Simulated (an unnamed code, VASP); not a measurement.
**Cross-check of MgTe between VASP and the unnamed code**

One calculation is typed for both programs; each brings its own data sets and cutoff. How far apart do they land? The cell is taken from a series of VASP runs on this material, whose earlier steps may have relaxed, scaled or displaced it; both programs get it as it stands.

Program: the unnamed code. Level of theory: plane waves, with VASP 6.6.1 beside it; band structure at HSE06. Results are calculated unless marked as measured.

### Step 1. The structure

The structure is cubic, space group F-43m (No. 216). Conventional cell: a = 6.464 Å, b = 6.464 Å, c = 6.464 Å, α = 90.00°, β = 90.00°, γ = 90.00°. Te has 4 Mg at 2.80 Å nearest. Nearest to Mg lie 4 Te at 2.80 Å. Farther neighbours and most contacts between anions are not listed.

Structure file:

```cif
data_structure
_symmetry_space_group_name_H-M 'P 1'
_symmetry_Int_Tables_number 1
_cell_length_a 4.5707
_cell_length_b 4.5707
_cell_length_c 4.5707
_cell_angle_alpha 60.000
_cell_angle_beta 60.000
_cell_angle_gamma 60.000
_cell_volume 67.52
loop_
_atom_site_label
_atom_site_type_symbol
_atom_site_fract_x
_atom_site_fract_y
_atom_site_fract_z
_atom_site_occupancy
Te1 Te 0.25000 0.25000 0.25000 1
Mg2 Mg 0.00000 0.00000 0.00000 1
```

### Step 2. The unnamed code: band structure, HSE06

The unnamed code runs on its default PAW (the set named soft_2) files.

The same path points are solved in both programs, so levels can be compared one by one.

File input.yaml:

```yaml
crystal:
  lattice:
    - [0.0, 3.2319988239, 3.2319988239]
    - [3.2319988239, 0.0, 3.2319988239]
    - [3.2319988239, 3.2319988239, 0.0]
  atoms:
    - { symbol: Te, position: [0.25, 0.25, 0.25] }
    - { symbol: Mg, position: [0.0, 0.0, 0.0] }
hamiltonian:
  xc: { exchange: pbe, correlation: pbe, exx: { coeff: 0.25, omega: 0.2 } }
  pseudopotentials: { kind: paw }
kpoints:
  mp_grid: { grid: [4, 4, 4] }
  band_path:
    path:
      - [0.0, 0.0, 0.0]
      - [0.5, 0.0, 0.5]
      - [0.5, 0.22222, 0.72222]
      - [0.40278, 0.34722, 0.75]
      - [0.125, 0.125, 0.25]
      - [0.27778, 0.27778, 0.27778]
      - [0.55556, 0.38889, 0.55556]
      - [0.58333, 0.25, 0.66667]
      - [0.5, 0.30556, 0.69444]
      - [0.48611, 0.48611, 0.52778]
      - [0.625, 0.25, 0.625]
      - [0.5, 0.0, 0.5]
    npoints: 1
scf:
  occupations: { method: gaussian, width: 0.03 }
  n_extra_bands: 7
output:
  forces: true
  stress: true
  eigenvalues: true
```

The run is started by

```console
$ dft run input.yaml --threads 4 --pin off --max-ram 9216MiB --backend cpu --events-out ev --progress --plain --runs-dir out
```

Numbers of over 12 decimals in the logs are rounded to 6 here.

The log of the run:

```text
Warning: output.stress: scf.convergence.dr2_threshold = 1e-7 eV (the SCF's general default) is looser than the 2e-10 eV advised for a printed stress (1e-10 eV for each atom of the cell: 2). What an SCF threshold leaves in a stress goes as its square root, and in the free energy as the threshold itself, and one threshold admits the most on a small cell: [figures from the program's tests cut] Set scf.convergence.dr2_threshold to 2e-10 eV or tighter. The threshold is an SCF's pass mark: one that does not reach it within its budget of iterations ends unconverged, or closes short of it on a stop that the run arms, and scf.convergence.dr2_threshold's page says what that costs each kind of run
Warning: output.stress: scf.exx.energy_threshold = 1e-6 eV is looser than the 2e-8 eV advised for a stress under a hybrid functional (1e-8 eV for each atom of the cell: 2). Every SCF of the exchange loop can meet its threshold on dr2 while the loop round them stops early: no threshold on dr2 bounds what that leaves in the stress. Set scf.exx.energy_threshold to 2e-8 eV or tighter. The threshold is the loop's pass mark: a loop that does not reach it within its budget of cycles ends unconverged, and scf.exx.energy_threshold's page has the law
scf.n_extra_bands = 7 over 13 filled bands (N_el = 26.0): the run solves 20 bands
Engine: dft, aarch64-unknown-linux-gnu
Pseudopotentials: kind: paw
Pseudopotential: Te, paw, valence charge 16, recommended cutoff 420 eV (normal), Te.paw
Pseudopotential: Mg, paw, valence charge 10, recommended cutoff 420 eV (normal), Mg.paw
Functional definition: unnamed
  parameter a_1 = 0.25
  parameter omega_1 = 0.2/angstrom
  exchange = pbe_x + (-a_1)*pbe_x_sr(omega_1) + a_1*exact_x_sr(omega_1)
  correlation = pbe_c
Crystal: 2 atoms, lattice volume = 67.522 Å³
Basis set: ecut = 420 eV, 1363 PW (Γ), exchange–correlation on 64×64×64 points (8 copies of the dense FFT grid, shifted against one another)
Bands: 20, of which v1, the nominal top of the filled ones, is band 13 counted from 1 (12 counted from 0)
Symmetry: 24 space group operations
Space group: F-43m (ITA 216), of the structure as read, at distance tolerance 4.1e-5 Å
k-points: 8 of 64 (time reversal used)
Non-local potential: Te, projectors of the file, l = 0: 2, l = 1: 2, l = 2: 2, l = 3: 2
Non-local potential: Mg, projectors of the file, l = 0: 3, l = 1: 2, l = 2: 1
PAW form: soft (Blöchl's): semilocal exchange-correlation on the pseudo side does not see the compensation charge
PAW frozen core: Te, regenerated for the run's functional, and the local potential with it (the file was generated under x = pbe(κ = 0.804, μ = 0.219515), c = pbe(β = 0.066725))
PAW frozen core: Mg, regenerated for the run's functional, and the local potential with it (the file was generated under x = pbe(κ = 0.804, μ = 0.219515), c = pbe(β = 0.066725))
PAW one-centre angular grid: Te, 590 points (default); XC on 64 Gauss nodes
PAW one-centre angular grid: Mg, 110 points (default); XC on 96 Gauss nodes
Initial density: superposition of atomic densities (neutral atoms: chi_scale 0, normalization atom), corrected by the library's trained network
Initial wavefunctions: pseudopotential atomic-orbital guess
Functional: x = pbe(κ = 0.804, μ = 0.219515), c = pbe(β = 0.066725), warm-up for x = pbe(κ = 0.804, μ = 0.219515) + 0.25 (exact − pbe) at short range (hse, ω = 0.2 Å⁻¹), c = pbe(β = 0.066725)
SCF iter   1: F=—  HF=-8905.491989 eV  |F-HF|=—  |Δ(HF+E_count)|=         —  Δρ=4.81e-4  dr2=2.69e-4  ethr=1.77e-3  ⟨swp⟩=2.2  Hψ=1133  notcnv=0
preconditioner: auto → none  [insulator: Δε(μ)=2.408 eV  Ē_g=10.950 eV  σ=0.030 eV  W_gap=1.00  n_scr=14 (ndim 8)  ℏωp=12.8 eV  f_vac=0.114  D(μ)=0.00/eV (n_scr^D=0)]
iter 2 solved again at ethr=6.23e-8 eV; its pass at ethr=1.03e-6 eV (dr2=1.62e-5 eV) is discarded
SCF iter   2: F=-8905.491931 eV  HF=-8905.491927 eV  |F-HF|=3.93e-6  |Δ(HF+E_count)|=   6.13e-5  Δρ=1.72e-4  dr2=1.61e-5  ethr=6.23e-8  ⟨swp⟩=2.9  Hψ=651  notcnv=0
SCF 1 stopped early in 2 iterations: F = -8905.491931 eV  dr2 = 1.61e-5
  greatest PAW one-centre occupation: 1.000 electrons in one spin orbital (limit 2), on the Mg atom at site 1 (counted from 0), in its partial waves of l = 0
Initial density: handed on by an earlier stage of this run
Initial wavefunctions: those handed on with the density
Functional: x = pbe(κ = 0.804, μ = 0.219515) + 0.25 (exact − pbe) at short range (hse, ω = 0.2 Å⁻¹), c = pbe(β = 0.066725)
Exchange kernel: α = 0.2500, screened, ω = 0.2000 Å⁻¹, Wigner–Seitz truncation, v(0) = 1120.4999 eV·Å³, q-mesh 4×4×4, nearest image of the exchange supercell L = 18.28 Å, pair-density grid 18×18×18, without the augmentation charges, whose exchange is taken in its separable form by FFT convolution over the k-point mesh (sized by the pseudopotential files, 25×25×25 at the most), smooth part of the exact exchange by density-matrix convolution
Frozen-core exchange: fock
SCF iter   1: F=—  HF=-8910.463287 eV  |F-HF|=—  |Δ(HF+E_count)|=         —  Δρ=3.05e-3  dr2=3.87e-3  ethr=6.19e-7  ⟨swp⟩=9.4  Hψ=802  notcnv=0
preconditioner: auto → none  [insulator: Δε(μ)=3.260 eV  Ē_g=12.281 eV  σ=0.030 eV  W_gap=1.00  n_scr=14 (ndim 8)  ℏωp=12.8 eV  f_vac=0.114  D(μ)=0.00/eV (n_scr^D=0)]
SCF iter   2: F=—  HF=-8910.461249 eV  |F-HF|=—  |Δ(HF+E_count)|=   2.04e-3  Δρ=1.15e-3  dr2=6.62e-4  ethr=6.19e-7  ⟨swp⟩=4.0  Hψ=420  notcnv=0
SCF iter   3: F=—  HF=-8910.463799 eV  |F-HF|=—  |Δ(HF+E_count)|=   2.55e-3  Δρ=5.14e-4  dr2=1.19e-4  ethr=6.19e-7  ⟨swp⟩=4.1  Hψ=436  notcnv=0
SCF iter   4: F=—  HF=-8910.463779 eV  |F-HF|=—  |Δ(HF+E_count)|=   2.05e-5  Δρ=1.17e-4  dr2=8.09e-6  ethr=4.24e-7  ⟨swp⟩=3.0  Hψ=285  notcnv=0
SCF iter   5: F=-8910.463805 eV  HF=-8910.463804 eV  |F-HF|=8.95e-7  |Δ(HF+E_count)|=   2.51e-5  Δρ=2.99e-5  dr2=5.25e-7  ethr=2.15e-8  ⟨swp⟩=4.2  Hψ=344  notcnv=0  defer=1
SCF 2 stopped early in 5 iterations: F = -8910.463805 eV  dr2 = 5.25e-7
hybrid outer 1: dexx = +3.027e-3 eV, tail = 6.47e-5 eV
Exchange kernel: α = 0.2500, screened, ω = 0.2000 Å⁻¹, Wigner–Seitz truncation, v(0) = 1120.4999 eV·Å³, q-mesh 4×4×4, nearest image of the exchange supercell L = 18.28 Å, pair-density grid 18×18×18, without the augmentation charges, whose exchange is taken in its separable form by FFT convolution over the k-point mesh (sized by the pseudopotential files, 25×25×25 at the most), smooth part of the exact exchange by density-matrix convolution
Frozen-core exchange: fock
SCF iter   1: F=—  HF=-8910.463815 eV  |F-HF|=—  |Δ(HF+E_count)|=         —  Δρ=2.99e-5  dr2=7.80e-7  ethr=1.24e-6  ⟨swp⟩=4.1  Hψ=366  notcnv=0
preconditioner: auto → none  [insulator: Δε(μ)=3.299 eV  Ē_g=12.278 eV  σ=0.030 eV  W_gap=1.00  n_scr=14 (ndim 8)  ℏωp=12.8 eV  f_vac=0.117  D(μ)=0.00/eV (n_scr^D=0)]
SCF iter   2: F=—  HF=-8910.463815 eV  |F-HF|=—  |Δ(HF+E_count)|=   2.91e-7  Δρ=9.12e-6  dr2=4.96e-8  ethr=2.89e-9  ⟨swp⟩=3.6  Hψ=377  notcnv=0
SCF iter   3: F=—  HF=-8910.463815 eV  |F-HF|=—  |Δ(HF+E_count)|=   1.22e-7  Δρ=4.92e-6  dr2=1.57e-8  ethr=1.33e-10  ⟨swp⟩=3.8  Hψ=397  notcnv=0  defer=7
SCF iter   4: F=-8910.463815 eV  HF=-8910.463815 eV  |F-HF|=1.40e-10  |Δ(HF+E_count)|=   5.60e-9  Δρ=1.35e-6  dr2=6.65e-10  ethr=5.73e-11  ⟨swp⟩=3.5  Hψ=362  notcnv=0  defer=4
SCF 3 converged in 4 iterations: F = -8910.463815 eV  dr2 = 6.65e-10
  Residual-converged pass: ⟨swp⟩=3.0  Hψ=322  notcnv=0  max |occ|·‖R‖ = 2.2e-6 eV (tolerance 2.4e-6 eV)  dr2=6.60e-10  dr2_onsite=1.30e-10  max |Δocc| = 0.0e0
hybrid outer 2: dexx = +1.522e-7 eV, tail = 1.55e-8 eV, Δε = 2.18e-3 eV (about 9.11e-5 eV left of the loop's levels)
NSCF: frozen V_eff on 12 k-points
hybrid SCF converged: 2 outer / 9 inner (+2 warm-up), last move |dexx| = 1.52e-7 eV, tail = 1.55e-8 eV
Stability not checked: this state was not tested for a lower state beside it, because the functional holds exact exchange (a hybrid, or Hartree-Fock), whose exchange loop this test does not read (fock_operator; see scf.lower_state_search)
Free energy (F): -8910.463815 eV
Frozen-core exchange: fock
Harris-Foulkes:  -8910.463815 eV  (|F-HF|=1.40e-10)
Internal energy: -8910.463815 eV  (E = F + TS)
E sigma→0 (E₀):  -8910.463815 eV
Fermi energy:    5.408977 eV
--- Per-component energies (eV) ---
  E_band       = -736.156236
  E_kinetic    = 256.356530
  E_local      = -3310.040117  (includes V_loc(G=0)·N_el)
  E_nonlocal   = -216.182877
  E_hartree    = 1577.384371
  E_xc         = -123.784636
  E_vxc        = -114.037075  (∫ρ·V_xc dr)
  E_exx        = -97.040373  (= α·E_x^exact, valence–valence)
  E_paw        = -4893.096989  (= ΣΔE_a)
  E_vpaw       = -312.941302  (= ΣTr[D̂ρ^β])
  E_aug_tail   = -0.000216  (compensation charges beyond the density's cutoff)
  E_ewald      = -2103.844226
  E_core_change = -0.215284  (= ΣΔE_core)
  E_smearing   = -0.000000  (= −TS)
  E_closure    = 0.000000  (closes the sum)
  Σ components = -8910.463815   (vs F -8910.463815, Δ=-1.82e-12)
--- Forces (eV/Å), atoms counted from 1 ---
  atom   1  Te     0.00000000    -0.00000000    -0.00000000
  atom   2  Mg     0.00000000    -0.00000000     0.00000000
  max |Σ_I F_I| component: 1.67e-16 eV/Å
--- Stress (GPa, compression-positive) ---
        0.093547       0.000000      -0.000000
        0.000000       0.093547       0.000000
        0.000000       0.000000       0.093547
  P = ⅓ Tr σ = 0.0935 GPa (0.935 kbar)
--- Band table (eV; the first three rows and the last of 8) ---
  k-point 0: bands = [... 9 lower, -7.3766, 3.7595, 3.7595, 3.7595, 7.0582, 10.1577, 10.1577, 10.1577, ... 3 higher]
  k-point 1: bands = [... 9 lower, -7.0686, 1.6650, 3.5161, 3.5161, 8.0977, 10.5016, 10.5016, 10.8168, ... 3 higher]
  k-point 2: bands = [... 9 lower, -6.6997, 0.2710, 3.3064, 3.3064, 7.8415, 10.1927, 10.1927, 12.0395, ... 3 higher]
  k-point 7: bands = [... 9 lower, -6.4607, 0.8579, 1.7388, 2.2181, 9.1326, 10.4055, 10.9432, 11.0654, ... 3 higher]
```

Run time: 20 s. Hardware: 4 threads of Arm Neoverse V1, shared host; peak memory 0.78 GiB.

Reading the cycles: dr2 is the Hartree energy of the density residual (eV), the measure of convergence; HF is the Harris–Foulkes estimate of the energy, which meets the free energy F at convergence.

[end of part 1 of 2]

[Lines on the potential files, build, host, timing and source positions are cut from VASP's logs without a mark.]

[Logs are printed without paths, hosts, clocks, repeated set-up lines and the standing remarks that a program may print on its own settings, such as how far it seeks lower states.]

[Hosts, paths, dates, database ids (printed as entryN), source tags and the programs' standing remarks are cut or masked in the printed files.]
